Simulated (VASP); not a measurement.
Wanted: the native input for a VASP 6.6.1 run.

* Task: single point
* Functional: PBEsol
* Potentials or basis: VASP PAW PBE potentials, release 64 (Na_pv, Li_sv, Zn, S)
* Cutoff: 520 eV
* k mesh: 9 × 9 × 4
* Occupations: gaussian, width 0.05 eV
* Spin: no spin polarisation
* Dipole correction: no
* Further INCAR settings: ALGO = Normal; EDIFF = 1e-06; NBANDS = 25

The structure of NaLiZnS2 lies in POSCAR:

```
NaLiZnS2
1.0
    3.9820562985      0.0000000000      0.0000000000
   -1.9910281493      3.4485619138      0.0000000000
    0.0000000000      0.0000000000      6.8238500000
Na Li Zn S
1 1 1 2
Direct
    0.0000000000      0.0000000000      0.0115095161
    0.3333333333      0.6666666667      0.3566470000
    0.6666666667      0.3333333333      0.6116340000
    0.3333333333      0.6666666667      0.7338120000
    0.6666666667      0.3333333333      0.2717430000
```

The cell comes from a database or a generator and needn't be the stable form of this composition.

The cell isn't the ideal one: all Na atoms moved -0.100 Å, as atom 1 along Cartesian [0 0 1].

The input as run:

INCAR

```
ALGO = Normal ; EDIFF = 1E-6
ENCUT = 520 ; GGA = PS
ISIF = 2 ; ISMEAR = 0
LASPH = T ; LCHARG = F
LREAL = F ; LWAVE = F
NBANDS = 25 ; NELM = 100
PREC = Accurate ; SIGMA = 0.05
```

KPOINTS

```
k-points
0
Gamma
  9 9 4
```

Potentials or basis: VASP PAW PBE potentials, release 64 (Na_pv, Li_sv, Zn, S).

Run with:

```console
$ cat potpaw_PBE.64/Na_pv/POTCAR potpaw_PBE.64/Li_sv/POTCAR potpaw_PBE.64/Zn/POTCAR potpaw_PBE.64/S/POTCAR > POTCAR
$ mpirun -np 1 vasp_std > vasp.out
```

Results of the run:

| Quantity | Value |
| --- | --- |
| Largest force | 0.238 eV/Å |
| Band gap on the k mesh | 1.55 eV, direct |

Caveat: the PAW data sets were made with another functional, which shifts forces and pressure a little; an odd mesh through Γ misses points on the zone boundary, where band edges often lie.

Run time: 59 s on 1 thread of AMD EPYC 9R45 96-Core Processor (Zen 5) (shared host), peak memory 0.24 GiB.
